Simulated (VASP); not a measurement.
# SrPt2 (Fd-3m) in VASP: a series of runs

Runs on SrPt2. Level: PBEsol. Tasks: single point, relaxation of cell and atoms.

Everything below comes from runs of VASP 6.6.1. Logs are shortened: lines on timing, memory, paths and dates and some standing lists are left out, and cuts for length are marked.

## 1. The cell of the first run

The structure is cubic, space group Fd-3m (No. 227). The conventional cell has a = 7.755 Å, b = 7.755 Å, c = 7.755 Å, α = 90.00°, β = 90.00°, γ = 90.00°. Sr (site symmetry -43m) has 12 Pt at 3.22 Å and 4 Sr at 3.36 Å within 4.2 Å. Within 3.6 Å of Pt (site symmetry -3m) lie 6 Pt at 2.74 Å and 6 Sr at 3.22 Å.

## 2. Single point, PBEsol

Input file INCAR:

```
ALGO = Normal
EDIFF = 1E-6
ENCUT = 520
GGA = PS
ISIF = 2
ISMEAR = -1
LASPH = True
LCHARG = True
LELF = True
LREAL = False
LVHAR = True
LWAVE = False
NBANDS = 39
NELM = 80
PREC = Accurate
SIGMA = 0.05
```

Input file KPOINTS:

```
k-points
0
Gamma
  7 7 7
```

Input file POSCAR:

```
SrPt2
1.0
    0.0000000000      3.8775421586      3.8775421586
    3.8775421586      0.0000000000      3.8775421586
    3.8775421586      3.8775421586      0.0000000000
Sr Pt
2 4
Direct
    0.2500000000      0.2500000000      0.2500000000
    0.0000000000      0.0000000000      0.0000000000
    0.6250000000      0.1250000000      0.6250000000
    0.6250000000      0.6250000000      0.1250000000
    0.1250000000      0.6250000000      0.6250000000
    0.6250000000      0.6250000000      0.6250000000
```

Potentials or basis: VASP PAW PBE potentials, release 64 (Sr_sv, Pt).

The run is started by

```bash
$ cat potpaw_PBE.64/Sr_sv/POTCAR potpaw_PBE.64/Pt/POTCAR > POTCAR
$ mpirun -np 1 vasp_std > vasp.out
```

OUTCAR:

```text
EDIFF = 1E-6
   ENCUT = 520
   GGA = PS
   ISIF = 2
   ISMEAR = -1
   LASPH = True
   LREAL = False
   NELM = 80
   PREC = Accurate

 ion  position               nearest neighbor table
   1  0.250  0.250  0.250-   3 3.22   4 3.22   5 3.22   6 3.22   5 3.22   6 3.22   3 3.22   6 3.22
                             3 3.22   4 3.22   4 3.22   5 3.22   2 3.36   2 3.36   2 3.36   2 3.36
   2  0.000  0.000  0.000-   3 3.22   6 3.22   5 3.22   6 3.22   6 3.22   3 3.22   4 3.22   5 3.22
                             4 3.22   4 3.22   3 3.22   5 3.22   1 3.36   1 3.36   1 3.36   1 3.36
   3  0.625  0.125  0.625-   6 2.74   4 2.74   4 2.74   5 2.74   6 2.74   5 2.74   1 3.22   1 3.22
                             2 3.22   2 3.22   1 3.22   2 3.22
   4  0.625  0.625  0.125-   6 2.74   3 2.74   5 2.74   6 2.74   3 2.74   5 2.74   1 3.22   2 3.22
                             2 3.22   1 3.22   2 3.22   1 3.22
   5  0.125  0.625  0.625-   6 2.74   4 2.74   3 2.74   3 2.74   4 2.74   6 2.74   2 3.22   1 3.22
                             1 3.22   2 3.22   1 3.22   2 3.22
   6  0.625  0.625  0.625-   3 2.74   4 2.74   5 2.74   4 2.74   3 2.74   5 2.74   2 3.22   1 3.22
                             2 3.22   1 3.22   2 3.22   1 3.22

  LATTYP: Found a face centered cubic cell.
 ALAT       =     7.7550843172

  Lattice vectors:

 A1 = (   0.0000000000,   3.8775421586,   3.8775421586)
 A2 = (   3.8775421586,   0.0000000000,   3.8775421586)
 A3 = (   3.8775421586,   3.8775421586,   0.0000000000)

Analysis of symmetry for initial positions (statically):
=====================================================================
 Subroutine PRICEL returns:
 Original cell was already a primitive cell.

 Routine SETGRP: Setting up the symmetry group for a
 face centered cubic supercell.

 Subroutine GETGRP returns: Found 48 space group operations
 (whereof 24 operations were pure point group operations)
 out of a pool of 48 trial point group operations.

The static configuration has the point symmetry T_d .
 The point group associated with its full space group is O_h .

Analysis of symmetry for dynamics (positions and initial velocities):
=====================================================================
 Subroutine PRICEL returns:
 Original cell was already a primitive cell.

 Routine SETGRP: Setting up the symmetry group for a
 face centered cubic supercell.

 Subroutine GETGRP returns: Found 48 space group operations
 (whereof 24 operations were pure point group operations)
 out of a pool of 48 trial point group operations.

The dynamic configuration has the point symmetry T_d .
 The point group associated with its full space group is O_h .

 Subroutine INISYM returns: Found 48 space group operations
 (whereof 24 operations are pure point group operations),
 and found     1 'primitive' translations

----------------------------------------------------------------------------------------

                                     Primitive cell

  volume of cell :     116.6003

  direct lattice vectors                    reciprocal lattice vectors
     0.000000000  3.877542159  3.877542159    -0.128947663  0.128947663  0.128947663
     3.877542159  0.000000000  3.877542159     0.128947663 -0.128947663  0.128947663
     3.877542159  3.877542159  0.000000000     0.128947663  0.128947663 -0.128947663

  length of vectors
     5.483672709  5.483672709  5.483672709     0.223343904  0.223343904  0.223343904

  position of ions in fractional coordinates (direct lattice)
     0.250000000  0.250000000  0.250000000
     0.000000000  0.000000000  0.000000000
     0.625000000  0.125000000  0.625000000
     0.625000000  0.625000000  0.125000000
     0.125000000  0.625000000  0.625000000
     0.625000000  0.625000000  0.625000000

  ion indices of the primitive-cell ions
   primitive index   ion index
                 1           1
                 2           2
                 3           3
                 4           4
                 5           5
                 6           6

----------------------------------------------------------------------------------------

 KPOINTS: k-points

Automatic generation of k-mesh.
 Grid dimensions read from file:
 generate k-points for:    7    7    7

 Generating k-lattice:

  Cartesian coordinates                     Fractional coordinates (reciprocal lattice)
    -0.018421095  0.018421095  0.018421095     0.142857143  0.000000000  0.000000000
     0.018421095 -0.018421095  0.018421095     0.000000000  0.142857143  0.000000000
     0.018421095  0.018421095 -0.018421095     0.000000000  0.000000000  0.142857143

  Length of vectors
     0.031906272  0.031906272  0.031906272

  Shift w.r.t. Gamma in fractional coordinates (k-lattice)
     0.000000000  0.000000000  0.000000000

 Subroutine IBZKPT returns following result:
 ===========================================

 Found     20 irreducible k-points:

 Following reciprocal coordinates:
            Coordinates               Weight
  0.000000  0.000000  0.000000      1.000000
  0.142857  0.000000  0.000000      8.000000
  0.285714  0.000000  0.000000      8.000000
  0.428571  0.000000  0.000000      8.000000
  0.142857  0.142857  0.000000      6.000000
  0.285714  0.142857  0.000000     24.000000
[... 12 lines left out ...]
 -0.428571  0.428571  0.142857     24.000000
 -0.285714  0.428571  0.142857     24.000000
   k-points           NKPTS =     20   k-points in BZ     NKDIM =     20   number of bands    NBANDS=     39
   number of dos      NEDOS =    301   number of ions     NIONS =      6
   total plane-waves  NPLWV =  74088
   dimension x,y,z NGX =    42 NGY =   42 NGZ =   42
   dimension x,y,z NGXF=    84 NGYF=   84 NGZF=   84
   ions per type =               2   4
   NGX,Y,Z   is equivalent  to a cutoff of  12.73, 12.73, 12.73 a.u.
   NGXF,Y,Z  is equivalent  to a cutoff of  25.47, 25.47, 25.47 a.u.
 SYSTEM =  unknown system
   PREC   = accura    normal or accurate (medium, high low for compatibility)
   ISTART =      0    job   : 0-new  1-cont  2-samecut
   ICHARG =      2    charge: 1-file 2-atom 10-const
   ISPIN  =      1    spin polarized calculation?
   LNONCOLLINEAR =      F non collinear calculations
   LSORBIT =      F    spin-orbit coupling
   LASPH  =      T    aspherical Exc in radial PAW
   ENCUT  =  520.0 eV  38.22 Ry    6.18 a.u.  10.20 10.20 10.20*2*pi/ulx,y,z
   NELM   =     80;   NELMIN=  2; NELMDL= -5     # of ELM steps
   EDIFF  = 0.1E-05   stopping-criterion for ELM
   LREAL  =      F    real-space projection
[... 7 lines left out ...]
   TEBEG  =    0.0;   TEEND  =   0.0 temperature during run
   PSTRESS=    0.0 pullay stress
   NELECT =      60.0000    total number of electrons
   NUPDOWN=      -1.0000    fix difference up-down
   EMIN   =  10.00;   EMAX   =-10.00  energy-range for DOS
   EFERMI =   0.00;   METHOD = LEGACY
   ISMEAR =    -1;   SIGMA  =   0.05  broadening in eV -4-tet -1-fermi 0-gaus
   EFERMI_NEDOS =   21; number of points for ismear=-14 and -15
   IALGO  =     38    algorithm
   IMIX   =      4    mixing-type and parameters
     AMIX     =   0.40;   BMIX     =  1.00
     AMIX_MAG =   1.60;   BMIX_MAG =  1.00
  volume/ion in A,a.u.               =      19.43       131.14
  Fermi-wavevector in a.u.,A,eV,Ry     =   1.311874  2.479082 23.415801  1.721013
  Thomas-Fermi vector in A             =   2.442305
   LORBIT       =      0    0 simple, 1 ext, 2 COOP (PROOUT), +10 PAW based schemes
   GGA     = PS    functional components
   LHFCALC =     F    Hartree Fock is set to
   AEXX    =    0.0000 exact exchange contribution
   IVDW    =     0    specifies the selected vdW correction
   LEPSILON=     F    determine dielectric tensor
   LRPA    =     F    only Hartree local field effects (RPA)
 non-spin polarized calculation
  energy-cutoff  :      520.00
  volume of cell :      116.60
 maximum number of plane-waves:      3166
 NGX is ok and might be reduce to    42
   NGX = 21   NGY = 21   NGZ = 21

 number of electron      60.0000006 magnetization

 Free energy of the ion-electron system (eV)
  ---------------------------------------------------
  ext. energy  EPLUGINS =         0.00000000
  ---------------------------------------------------
  free energy    TOTEN  =       -36.53539107 eV

  energy without entropy =      -36.48700471  energy(sigma->0) =      -36.51119789

 E-fermi :   7.4349     XC(G=0): -11.8218

 val. band max:        7.4285591526   @ k =  -0.1429   0.1429   0.0000
 cond. band min:       7.4478936269   @ k =   0.4286   0.1429   0.0000
 fundamental gap:      0.0193344743
 Fermi energy:         7.4348625809

 k-point     1 :       0.0000    0.0000    0.0000
  band No.  band energies     occupation
      1     -27.4676      2.00000
      2     -27.2727      2.00000
      3      -9.8302      2.00000
      4      -9.8302      2.00000
      5      -9.8302      2.00000
      6      -9.3271      2.00000
[... 31 lines left out ...]
     38      10.8607      0.00000
     39      14.4717      0.00000

 k-point     2 :       0.1429    0.0000    0.0000
  band No.  band energies     occupation
      1     -27.4602      2.00000
      2     -27.2800      2.00000
      3      -9.8390      2.00000
      4      -9.8390      2.00000
      5      -9.8272      2.00000
      6      -9.3417      2.00000
[... 31 lines left out ...]
     38      11.4204      0.00000
     39      14.4642      0.00000

 k-point     3 :       0.2857    0.0000    0.0000
  band No.  band energies     occupation
      1     -27.4411      2.00000
      2     -27.2989      2.00000
      3      -9.8571      2.00000
      4      -9.8571      2.00000
      5      -9.8450      2.00000
      6      -9.3450      2.00000
[... 31 lines left out ...]
     38      11.8611      0.00000
     39      14.3296      0.00000

 k-point     4 :       0.4286    0.0000    0.0000
  band No.  band energies     occupation
      1     -27.4212      2.00000
      2     -27.3187      2.00000
      3      -9.8812      2.00000
      4      -9.8703      2.00000
      5      -9.8703      2.00000
      6      -9.3210      2.00000
[... 31 lines left out ...]
     38      11.5987      0.00000
     39      14.0662      0.00000
[... 586 lines left out ...]
     38      12.1202      0.00000
     39      12.8591      0.00000

 k-point    19 :      -0.4286    0.4286    0.1429
  band No.  band energies     occupation
      1     -27.3890      2.00000
      2     -27.3506      2.00000
      3      -9.9615      2.00000
      4      -9.9426      2.00000
      5      -9.6391      2.00000
      6      -9.5403      2.00000
[... 31 lines left out ...]
     38      12.3068      0.00000
     39      13.0105      0.00000

 k-point    20 :      -0.2857    0.4286    0.1429
  band No.  band energies     occupation
      1     -27.3830      2.00000
      2     -27.3566      2.00000
      3      -9.9817      2.00000
      4      -9.9376      2.00000
      5      -9.6403      2.00000
      6      -9.5286      2.00000
[... 31 lines left out ...]
     38      11.8572      0.00000
     39      12.9944      0.00000

------------------------ aborting loop because EDIFF is reached ----------------------------------------

  FORCE on cell =-STRESS in cart. coord.  units (eV):
  Direction    XX          YY          ZZ          XY          YZ          ZX
  --------------------------------------------------------------------------------------
  -------------------------------------------------------------------------------------
  Total        0.1080221      0.1080221      0.1080221      0.0000000     -0.0000000     -0.0000000
  in kB        1.4843060      1.4843060      1.4843060      0.0000000     -0.0000000     -0.0000000
  external PRESSURE =       1.4843060 kB  Pullay stress =       0.0000000 kB

 VOLUME and BASIS-vectors are now :
 -----------------------------------------------------------------------------
  energy-cutoff  :      520.00
  volume of cell :      116.60
      direct lattice vectors                 reciprocal lattice vectors
     0.000000000  3.877542159  3.877542159    -0.128947663  0.128947663  0.128947663
     3.877542159  0.000000000  3.877542159     0.128947663 -0.128947663  0.128947663
     3.877542159  3.877542159  0.000000000     0.128947663  0.128947663 -0.128947663

 POSITION                                       TOTAL-FORCE (eV/Angst)
 -----------------------------------------------------------------------------------
      1.93877      1.93877      1.93877         0.000000      0.000000      0.000000
      0.00000      0.00000      0.00000        -0.000000     -0.000000     -0.000000
      2.90816      4.84693      2.90816         0.000000     -0.000000     -0.000000
      2.90816      2.90816      4.84693         0.000000     -0.000000     -0.000000
      4.84693      2.90816      2.90816        -0.000000     -0.000000     -0.000000
      4.84693      4.84693      4.84693         0.000000     -0.000000     -0.000000
 -----------------------------------------------------------------------------------
    total drift:                                0.000000      0.000000      0.000000

  FREE ENERGIE OF THE ION-ELECTRON SYSTEM (eV)
  ---------------------------------------------------
  free  energy   TOTEN  =       -36.5353910725 eV

  energy  without entropy=      -36.4870047109  energy(sigma->0) =      -36.51119789
```

It took 2.4 min on 1 thread of Oxide Virtual Turin-like, shared host; peak memory 0.26 GiB.

What came out:

* Free energy: -36.5354 eV
* Pressure: 0.1 GPa
* Band gap on the k mesh: zero (bands 30 and 31 overlap by 0.87 eV)

Caveat: the PAW data sets were made with another functional, which shifts forces and pressure a little; spin-orbit coupling is left out, which moves the levels of the heavy elements.

## 3. Single point, PBEsol

Input file INCAR:

```
SYSTEM = SrPt2
PREC = Accurate ; ENCUT = 520
EDIFF = 1E-6 ; ISMEAR = -1
SIGMA = 0.05 ; LREAL = .False.
LASPH = .True. ; NELM = 80
ALGO = Normal ; ISIF = 2
LWAVE = .False. ; LCHARG = .True.
GGA = PS ; LELF = .True.
LVHAR = .True. ; NBANDS = 39
```

Input file KPOINTS:

```
Automatic mesh
0
Gamma
  7 7 7
  0 0 0
```

POSCAR is that of step 2.

Potentials or basis: VASP PAW PBE potentials, release 64 (Sr_sv, Pt).

The run is started by

```bash
$ cat potpaw_PBE.64/Sr_sv/POTCAR potpaw_PBE.64/Pt/POTCAR > POTCAR
$ mpirun -np 1 vasp_std > vasp.out
```

Wall time 2.1 min (1 thread of Oxide Virtual Turin-like, shared host); peak memory 0.25 GiB.

It converged, with:

```
Free energy            : -36.5354 eV
Pressure               : 0.1 GPa
Band gap on the k mesh : zero (bands 30 and 31 overlap by 0.87 eV)
```

Levels at points of the mesh, in eV from the Fermi level:
```
           k point  band 26  band 27  band 28  band 29  band 30  band 31  band 32  band 33  band 34  band 35
(0.00, 0.00, 0.00)    -1.52     0.15     0.15     0.58     0.58     0.58     0.63     0.63     0.63     0.63
```

Caveat: the PAW data sets were made with another functional, which shifts forces and pressure a little; spin-orbit coupling is left out, which moves the levels of the heavy elements.

## 4. Relaxation of cell and atoms, PBEsol

This run uses another cell than the first one, of 20.01 Å³/atom.

Input file INCAR:

```
PREC = Accurate ; ENCUT = 600
EDIFF = 1E-6 ; ISMEAR = -1
SIGMA = 0.05 ; LREAL = F
LASPH = T ; NELM = 80
ALGO = Normal ; ISIF = 3
LWAVE = F ; LCHARG = F
GGA = PS ; IBRION = 2
NSW = 70 ; EDIFFG = -0.005
```

Input file KPOINTS:

```
Automatic mesh
0
Gamma
  7 7 7
```

Changes to POSCAR since step 3:

```diff
@@ -2,5 +2,5 @@
 1.0
-    0.0000000000      3.8775421586      3.8775421586
-    3.8775421586      0.0000000000      3.8775421586
-    3.8775421586      3.8775421586      0.0000000000
+    0.0000000000      3.9152741752      3.9152741752
+    3.9152741752      0.0000000000      3.9152741752
+    3.9152741752      3.9152741752      0.0000000000
 Sr Pt
```

The run is started by

```bash
$ cat potpaw_PBE.64/Sr_sv/POTCAR potpaw_PBE.64/Pt/POTCAR > POTCAR
$ mpirun -np 1 vasp_std > vasp.out
```

Wall time 6.8 min (1 thread of Oxide Virtual Turin-like, shared host); peak memory 0.35 GiB.

Results (log left out):

```
Free energy                           : -36.5356 eV
Relaxed volume                        : 19.47 Å³/atom
Relaxed cell                          : a = 5.487 Å, b = 5.487 Å, c = 5.487 Å, α = 60.00°, β = 60.00°, γ = 60.00°
Space group after relaxing (to 0.1 Å) : Fd-3m (No. 227)
Energy gained by relaxing             : 6.1 meV/atom
Ionic steps                           : 3
Pressure after relaxing               : 0.0 GPa
Band gap on the k mesh                : zero (bands 30 and 31 overlap by 0.87 eV)
```

Step by step:
```
step  energy change (eV)  largest force (eV/Å)  pressure (GPa)  volume (Å³)
   1              0.0000                0.0000           -3.50       120.04
   2              0.0307                0.0000            5.38       112.61
   3             -0.0367                0.0000           -0.03       116.80
```

Final structure:
```
Sr Pt
1.0
     0.00000    3.87972    3.87972
     3.87972    0.00000    3.87972
     3.87972    3.87972    0.00000
Sr Pt
2 4
Cartesian
  1.9399 1.9399 1.9399
  0.0000 0.0000 0.0000
  2.9098 4.8496 2.9098
  2.9098 2.9098 4.8496
  4.8496 2.9098 2.9098
  4.8496 4.8496 4.8496
```

Levels at points of the mesh, in eV from the Fermi level:
```tsv
k point	band 26	band 27	band 28	band 29	band 30	band 31	band 32	band 33	band 34	band 35
(0.00, 0.00, 0.00)	-1.51	0.15	0.15	0.58	0.58	0.58	0.63	0.64	0.64	0.64
```

Caveat: the PAW data sets were made with another functional, which shifts forces and pressure a little; spin-orbit coupling is left out, which moves the levels of the heavy elements.
